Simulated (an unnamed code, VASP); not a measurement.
# NaH: VASP beside the unnamed code, part 2 of 3

One calculation is typed for both programs; each brings its own data sets and cutoff. How far apart do they land? The cell is taken from a series of VASP runs on this material, whose earlier steps may have relaxed, scaled or displaced it; both programs get it as it stands.

VASP 6.6.1 and the unnamed code.

So far: Starting point; the unnamed code: relaxation of cell and atoms, r2SCAN with rVV10.

**3. VASP: relaxation of cell and atoms, r2SCAN with rVV10**

Level of this step: r2SCAN with rVV10; plane waves and PAW (Na_pv, H) (VASP).

The same cell, functional, mesh and smearing now go to VASP, with its own data sets and cutoff.

Lines of VASP's logs that name or quote its potential files are left out.

File INCAR:

```
SYSTEM = NaH
PREC = Accurate
ENCUT = 450
EDIFF = 1E-06
NELM = 100
ISMEAR = 0
SIGMA = 0.03
LREAL = .FALSE.
ALGO = Normal
METAGGA = R2SCAN
LUSE_VDW = .TRUE.
IVDW_NL = 2
BPARAM = 11.95
CPARAM = 0.0093
LASPH = .TRUE.
NBANDS = 10
LORBIT = 11
LWAVE = .FALSE.
LCHARG = .FALSE.
KPAR = 4
IBRION = 2
NSW = 50
ISIF = 3
EDIFFG = -0.006
```

File POSCAR:

```
NaH
1.0
    0.0000000000      2.3828734615      2.3828734615
    2.3828734615      0.0000000000      2.3828734615
    2.3828734615      2.3828734615      0.0000000000
Na H
1 1
Direct
    0.0000000000      0.0000000000      0.0000000000
    0.5000000000      0.5000000000      0.5000000000
```

File KPOINTS:

```
Automatic mesh
0
Gamma
8 8 8
0 0 0
```

PAW data sets: Na_pv and H (PBE family, release 64).

Run with:

```console
mpirun -np 4 vasp_std
```

Numbers of over 12 decimals in the logs are rounded to 6 here.

Output:

```text
[banner, memory and clock lines left out]
running    4 mpi-ranks, on    1 nodes
 distrk:  each k-point on    1 cores,    4 groups
 distr:  one band on    1 cores,    1 groups

 POSCAR found type information on POSCAR NaH
 POSCAR found :  2 types and       2 ions
|                                                                             |
|               ----> ADVICE to this user running VASP <----                  |
|                                                                             |
|     You have switched on vdW-DFT.                                           |
|     This routine was written and supplied by Jiri Klimes. We recommend      |
|     that you carefully read and cite the following publications:            |
|       J. Klimes, D.R. Bowler, A. Michelides                                 |
|          J. Phys.: Cond Matt. 22 022201 (2010)                              |
|       J. Klimes, D.R. Bowler, A. Michelides                                 |
|          Phys. Rev. B. 83, 195131 (2011)                                    |
|     and references therein.                                                 |
|                                                                             |

|                                                                             |
|               ----> ADVICE to this user running VASP <----                  |
|                                                                             |
|     You enforced a specific xc type in the INCAR file but a different       |
|     [... a line on the potential file left out ...]
|     I HOPE YOU KNOW WHAT YOU ARE DOING!                                     |
|                                                                             |

 LDA part: xc-table for (None), standard interpolation
 POSCAR, INCAR and KPOINTS ok, starting setup
 FFT: planning ... GRIDC
 FFT: planning ... GRID_SOFT
 FFT: planning ... GRID
 WAVECAR not read
 entering main loop
       N       E                     dE             d eps       ncg     rms          rms(c)
Total rVV10 correction in eV:      0.2730498     8.6478185
Total rVV10 correction in eV:      0.2730498     8.6478185
Total rVV10 correction in eV:      0.2730498     8.6478185
Total rVV10 correction in eV:      0.2730498     8.6478185
DAV:   1     0.275830036630E+02    0.27583E+02   -0.45059E+03   584   0.739E+02
DAV:   2    -0.707685568727E+01   -0.34660E+02   -0.34203E+02   606   0.177E+02
DAV:   3    -0.810645855481E+01   -0.10296E+01   -0.10284E+01   732   0.318E+01
DAV:   4    -0.811328638663E+01   -0.68278E-02   -0.68274E-02   686   0.242E+00
DAV:   5    -0.811335131225E+01   -0.64926E-04   -0.64925E-04   670   0.235E-01    0.306E+00
Total rVV10 correction in eV:      0.2812702     8.6478193
Total rVV10 correction in eV:      0.2812702     8.6478193
Total rVV10 correction in eV:      0.2812702     8.6478193
Total rVV10 correction in eV:      0.2812702     8.6478193
DAV:   6    -0.742598776936E+01    0.68736E+00   -0.31535E-01   606   0.652E+00    0.169E+00
Total rVV10 correction in eV:      0.2945529     8.6478193
Total rVV10 correction in eV:      0.2945529     8.6478193
Total rVV10 correction in eV:      0.2945529     8.6478193
Total rVV10 correction in eV:      0.2945529     8.6478193
DAV:   7    -0.730523253964E+01    0.12076E+00   -0.43580E-01   622   0.344E+00    0.432E-01
Total rVV10 correction in eV:      0.2928698     8.6478193
Total rVV10 correction in eV:      0.2928698     8.6478193
Total rVV10 correction in eV:      0.2928698     8.6478193
Total rVV10 correction in eV:      0.2928698     8.6478193
DAV:   8    -0.730753872342E+01   -0.23062E-02   -0.14350E-02   600   0.729E-01    0.220E-01
Total rVV10 correction in eV:      0.2933749     8.6478193
Total rVV10 correction in eV:      0.2933749     8.6478193
Total rVV10 correction in eV:      0.2933749     8.6478193
Total rVV10 correction in eV:      0.2933749     8.6478193
DAV:   9    -0.730958423993E+01   -0.20455E-02   -0.19186E-03   606   0.488E-01    0.822E-02
Total rVV10 correction in eV:      0.2936086     8.6478193
Total rVV10 correction in eV:      0.2936086     8.6478193
Total rVV10 correction in eV:      0.2936086     8.6478193
Total rVV10 correction in eV:      0.2936086     8.6478193
DAV:  10    -0.730934336084E+01    0.24088E-03   -0.22993E-04   640   0.850E-02    0.675E-03
Total rVV10 correction in eV:      0.2936071     8.6478193
Total rVV10 correction in eV:      0.2936071     8.6478193
Total rVV10 correction in eV:      0.2936071     8.6478193
Total rVV10 correction in eV:      0.2936071     8.6478193
DAV:  11    -0.730939419156E+01   -0.50831E-04   -0.70782E-06   652   0.294E-02    0.164E-03
Total rVV10 correction in eV:      0.2936171     8.6478193
Total rVV10 correction in eV:      0.2936171     8.6478193
Total rVV10 correction in eV:      0.2936171     8.6478193
Total rVV10 correction in eV:      0.2936171     8.6478193
DAV:  12    -0.730941044146E+01   -0.16250E-04   -0.19264E-07   460   0.488E-03    0.723E-04
Total rVV10 correction in eV:      0.2936242     8.6478193
Total rVV10 correction in eV:      0.2936242     8.6478193
Total rVV10 correction in eV:      0.2936242     8.6478193
Total rVV10 correction in eV:      0.2936242     8.6478193
DAV:  13    -0.730941118251E+01   -0.74105E-06   -0.81456E-08   322   0.422E-03
Total rVV10 correction in eV:      0.2936224     8.6478193
[...]
1 F= -.73094112E+01 E0= -.73094112E+01  d E =-.730941E+01
 curvature:   0.00 expect dE= 0.000E+00 dE for cont linesearch  0.000E+00
 trial: gam= 0.00000 g(F)=  0.000E+00 g(S)=  0.611E-04 ort = 0.000E+00 (trialstep = 0.100E+01)
 search vector abs. value=  0.611E-04
 bond charge predicted
       N       E                     dE             d eps       ncg     rms          rms(c)
Total rVV10 correction in eV:      0.2936358     8.6478193
Total rVV10 correction in eV:      0.2936358     8.6478193
Total rVV10 correction in eV:      0.2936358     8.6478193
Total rVV10 correction in eV:      0.2936358     8.6478193
DAV:   1    -0.730963660207E+01   -0.22616E-03   -0.53248E-03   634   0.133E+00    0.895E-02
Total rVV10 correction in eV:      0.2935900     8.6478193
Total rVV10 correction in eV:      0.2935900     8.6478193
Total rVV10 correction in eV:      0.2935900     8.6478193
Total rVV10 correction in eV:      0.2935900     8.6478193
DAV:   2    -0.730949873163E+01    0.13787E-03   -0.11870E-04   744   0.204E-01    0.463E-02
Total rVV10 correction in eV:      0.2935325     8.6478193
Total rVV10 correction in eV:      0.2935325     8.6478193
Total rVV10 correction in eV:      0.2935325     8.6478193
Total rVV10 correction in eV:      0.2935325     8.6478193
DAV:   3    -0.730947761081E+01    0.21121E-04   -0.58551E-05   640   0.142E-01    0.421E-03
Total rVV10 correction in eV:      0.2935217     8.6478193
Total rVV10 correction in eV:      0.2935217     8.6478193
Total rVV10 correction in eV:      0.2935217     8.6478193
Total rVV10 correction in eV:      0.2935217     8.6478193
DAV:   4    -0.730948710969E+01   -0.94989E-05   -0.13688E-06   506   0.199E-02    0.299E-04
Total rVV10 correction in eV:      0.2935209     8.6478193
Total rVV10 correction in eV:      0.2935209     8.6478193
Total rVV10 correction in eV:      0.2935209     8.6478193
Total rVV10 correction in eV:      0.2935209     8.6478193
DAV:   5    -0.730948898894E+01   -0.18792E-05   -0.11586E-07   310   0.537E-03    0.195E-04
Total rVV10 correction in eV:      0.2935197     8.6478193
Total rVV10 correction in eV:      0.2935197     8.6478193
Total rVV10 correction in eV:      0.2935197     8.6478193
Total rVV10 correction in eV:      0.2935197     8.6478193
DAV:   6    -0.730949121829E+01   -0.22293E-05   -0.20410E-08   300   0.197E-03    0.408E-05
Total rVV10 correction in eV:      0.2935196     8.6478193
Total rVV10 correction in eV:      0.2935196     8.6478193
Total rVV10 correction in eV:      0.2935196     8.6478193
Total rVV10 correction in eV:      0.2935196     8.6478193
DAV:   7    -0.730949128644E+01   -0.68157E-07   -0.27066E-09   296   0.682E-04
Total rVV10 correction in eV:      0.2935190     8.6478193
Total rVV10 correction in eV:      0.2935190     8.6478193
Total rVV10 correction in eV:      0.2935190     8.6478193
Total rVV10 correction in eV:      0.2935190     8.6478193
Total rVV10 correction in eV:      0.2935194     8.6478193
Total rVV10 correction in eV:      0.2935194     8.6478193
Total rVV10 correction in eV:      0.2935194     8.6478193
Total rVV10 correction in eV:      0.2935194     8.6478193
   2 F= -.73094913E+01 E0= -.73094913E+01  d E =-.801039E-04
 trial-energy change:   -0.000080  1 .order   -0.000049   -0.000061   -0.000038
 step:   2.6003(harm=  2.6003)  dis= 0.00000  next Energy=    -7.309491 (dE=-0.795E-04)
 bond charge predicted
       N       E                     dE             d eps       ncg     rms          rms(c)
Total rVV10 correction in eV:      0.2935391     8.6478193
Total rVV10 correction in eV:      0.2935391     8.6478193
Total rVV10 correction in eV:      0.2935391     8.6478193
Total rVV10 correction in eV:      0.2935391     8.6478193
DAV:   1    -0.730997500301E+01   -0.48378E-03   -0.13650E-02   632   0.214E+00    0.143E-01
Total rVV10 correction in eV:      0.2934659     8.6478193
Total rVV10 correction in eV:      0.2934659     8.6478193
Total rVV10 correction in eV:      0.2934659     8.6478193
Total rVV10 correction in eV:      0.2934659     8.6478193
DAV:   2    -0.730962678242E+01    0.34822E-03   -0.30457E-04   744   0.327E-01    0.742E-02
Total rVV10 correction in eV:      0.2933737     8.6478193
Total rVV10 correction in eV:      0.2933737     8.6478193
Total rVV10 correction in eV:      0.2933737     8.6478193
Total rVV10 correction in eV:      0.2933737     8.6478193
DAV:   3    -0.730955195781E+01    0.74825E-04   -0.15040E-04   634   0.228E-01    0.674E-03
Total rVV10 correction in eV:      0.2933564     8.6478193
Total rVV10 correction in eV:      0.2933564     8.6478193
Total rVV10 correction in eV:      0.2933564     8.6478193
Total rVV10 correction in eV:      0.2933564     8.6478193
DAV:   4    -0.730956513605E+01   -0.13178E-04   -0.37126E-06   690   0.319E-02    0.500E-04
Total rVV10 correction in eV:      0.2933553     8.6478193
Total rVV10 correction in eV:      0.2933553     8.6478193
Total rVV10 correction in eV:      0.2933553     8.6478193
Total rVV10 correction in eV:      0.2933553     8.6478193
DAV:   5    -0.730956852815E+01   -0.33921E-05   -0.20060E-07   296   0.802E-03    0.330E-04
Total rVV10 correction in eV:      0.2933530     8.6478193
Total rVV10 correction in eV:      0.2933530     8.6478193
Total rVV10 correction in eV:      0.2933530     8.6478193
Total rVV10 correction in eV:      0.2933530     8.6478193
DAV:   6    -0.730957201976E+01   -0.34916E-05   -0.30559E-08   292   0.268E-03    0.599E-05
Total rVV10 correction in eV:      0.2933524     8.6478193
Total rVV10 correction in eV:      0.2933524     8.6478193
Total rVV10 correction in eV:      0.2933524     8.6478193
Total rVV10 correction in eV:      0.2933524     8.6478193
DAV:   7    -0.730957228706E+01   -0.26730E-06   -0.59525E-09   296   0.125E-03
Total rVV10 correction in eV:      0.2933523     8.6478193
Total rVV10 correction in eV:      0.2933523     8.6478193
Total rVV10 correction in eV:      0.2933523     8.6478193
Total rVV10 correction in eV:      0.2933523     8.6478193
Total rVV10 correction in eV:      0.2933522     8.6478193
Total rVV10 correction in eV:      0.2933522     8.6478193
Total rVV10 correction in eV:      0.2933522     8.6478193
Total rVV10 correction in eV:      0.2933522     8.6478193
   3 F= -.73095723E+01 E0= -.73095723E+01  d E =-.161105E-03
 curvature:  -1.30 expect dE=-0.387E-09 dE for cont linesearch -0.387E-09
 trial: gam=-0.00220 g(F)=  0.730E-62 g(S)=  0.298E-09 ort = 0.135E-06 (trialstep = 0.132E+01)
 search vector abs. value=  0.100E-09
 reached required accuracy - stopping structural energy minimisation
```

Hardware: 4 MPI ranks of Intel Xeon 6975P-C (Granite Rapids), shared host.

OUTCAR, selected parts (step 3):

```text
ion  position               nearest neighbor table
   1  0.000  0.000  0.000-
   2  0.500  0.500  0.500-

  LATTYP: Found a face centered cubic cell.
 ALAT       =     4.7657469230

 Subroutine GETGRP returns: Found 48 space group operations
 (whereof 48 operations were pure point group operations)

The static configuration has the point symmetry O_h .

 Found     29 irreducible k-points:

   k-points           NKPTS =     29   k-points in BZ     NKDIM =     29   number of bands    NBANDS=     10

   dimension x,y,z NGX =    24 NGY =   24 NGZ =   24
   dimension x,y,z NGXF=    48 NGYF=   48 NGZF=   48

   ENCUT  =  450.0 eV  33.07 Ry    5.75 a.u.   5.83  5.83  5.83*2*pi/ulx,y,z

   NELECT =       8.0000    total number of electrons

 k-points in reciprocal lattice and weights: Automatic mesh
   0.00000000  0.00000000  0.00000000       0.002
   0.12500000  0.00000000  0.00000000       0.016
   0.25000000  0.00000000  0.00000000       0.016
   0.37500000  0.00000000  0.00000000       0.016
   0.50000000  0.00000000  0.00000000       0.008
   0.12500000  0.12500000  0.00000000       0.012
   0.25000000  0.12500000  0.00000000       0.047
   0.37500000  0.12500000  0.00000000       0.047
   0.50000000  0.12500000  0.00000000       0.047
[...]
-0.37500000  0.50000000  0.12500000       0.023
  -0.25000000  0.50000000  0.25000000       0.012

 average (electrostatic) potential at core
       1 -53.5863       2 -35.8724

 E-fermi :  -1.1369

 k-point     1 :       0.0000    0.0000    0.0000
  band No.  band energies     occupation
      1     -24.0815      2.00000
      2     -24.0810      2.00000
      3     -24.0810      2.00000
      4      -5.0172      2.00000
      5      10.5514      0.00000
      6      15.3500      0.00000
      7      15.3501      0.00000
      8      15.3501      0.00000
      9      16.4312      0.00000
    ...

 k-point     2 :       0.1250    0.0000    0.0000
  band No.  band energies     occupation
      1     -24.0969      2.00000
      2     -24.0833      2.00000
      3     -24.0830      2.00000
      4      -4.7359      2.00000
      5       9.4548      0.00000
      6      12.7669      0.00000
      7      14.5436      0.00000
      8      14.5438      0.00000
      9      17.2956      0.00000
    ...

 k-point     3 :       0.2500    0.0000    0.0000
  band No.  band energies     occupation
      1     -24.1343      2.00000
      2     -24.0876      2.00000
      3     -24.0872      2.00000
      4      -3.9392      2.00000
      5       6.7848      0.00000
      6      11.3938      0.00000
      7      13.6498      0.00000
      8      13.6502      0.00000
      9      17.4840      0.00000
    ...

  Total       -0.0000642     -0.0000642     -0.0000642      0.0000000      0.0000000      0.0000000
  in kB       -0.0038203     -0.0038203     -0.0038203      0.0000000      0.0000000      0.0000000
  external PRESSURE =      -0.0038203 kB  Pullay stress =       0.0000000 kB

  energy-cutoff  :      450.00
  volume of cell :       26.91
      direct lattice vectors                 reciprocal lattice vectors
     0.000000000  2.378528931  2.378528931    -0.210213966  0.210213966  0.210213966
     2.378528931  0.000000000  2.378528931     0.210213966 -0.210213966  0.210213966
     2.378528931  2.378528931 -0.000000000     0.210213966  0.210213966 -0.210213966

 POSITION                                       TOTAL-FORCE (eV/Angst)
 -----------------------------------------------------------------------------------
      0.00000      0.00000      0.00000        -0.000000      0.000000      0.000000
      2.37853      2.37853      2.37853         0.000000     -0.000000     -0.000000
 -----------------------------------------------------------------------------------
    total drift:                                0.000000     -0.000000     -0.000000

  FREE ENERGIE OF THE ION-ELECTRON SYSTEM (eV)
  ---------------------------------------------------
  free  energy   TOTEN  =        -7.3095722871 eV

  energy  without entropy=       -7.3095722871  energy(sigma->0) =       -7.30957229

 reached required accuracy - stopping structural energy minimisation

 total charge
# of ion       s       p       d       tot
------------------------------------------
    1        0.056   5.991   0.000   6.047
    2        0.527   0.001   0.000   0.527
--------------------------------------------------
tot          0.583   5.991   0.000   6.574

[... 3 further parts left out ...]
```

The gap is read on the k-mesh alone, so it is an upper bound where the band edges lie off the mesh. The PAW data sets were made with PBE, which is usual practice but a small mismatch for other functionals. The run keeps the 48 symmetry operations of its start, so it cannot find a distortion of lower symmetry.

**4. Differences**

Known differences besides the potentials themselves: VASP keeps PBE cores, the unnamed code makes them for the functional; both relaxations stop at a tolerance, which leaves soft axes loose, and VASP keeps its plane-wave basis; the data sets hold 10 valence electrons in the unnamed code (default PAW (the set named soft_2) files) and 8 in VASP; the cutoff is 500 eV in the unnamed code and 450 eV in VASP; the unnamed code adds a Pulay correction to the stress that steers its cell, VASP none. Total energies have different zeros and are not compared.

Compared:

| quantity | unnamed code | VASP | difference |
| --- | --- | --- | --- |
| volume (Å³) | 27.24 | 26.91 | +1.23 % |
| edge a after relaxation, in the typed setting (Å) | 3.377 | 3.364 | +0.41 % |

The walks stopped with 0.02 GPa left in the unnamed code and 0.00 GPa in VASP; each walk ends within a tolerance, so the volume difference is uncertain by about these residues over the bulk modulus, most in soft cells.

A further unnamed-code single point at VASP's end cell gives 0.33 GPa where VASP has 0.00 GPa.

(Part 2 of 3 ends here.)

[Lines on the potential files, build, host, timing and source positions are cut from VASP's logs without a mark.]

[Logs are printed without paths, hosts, clocks, repeated set-up lines and the standing remarks that a program may print on its own settings, such as how far it seeks lower states.]

[Hosts, paths, dates, database ids (printed as entryN), source tags and the programs' standing remarks are cut or masked in the printed files.]
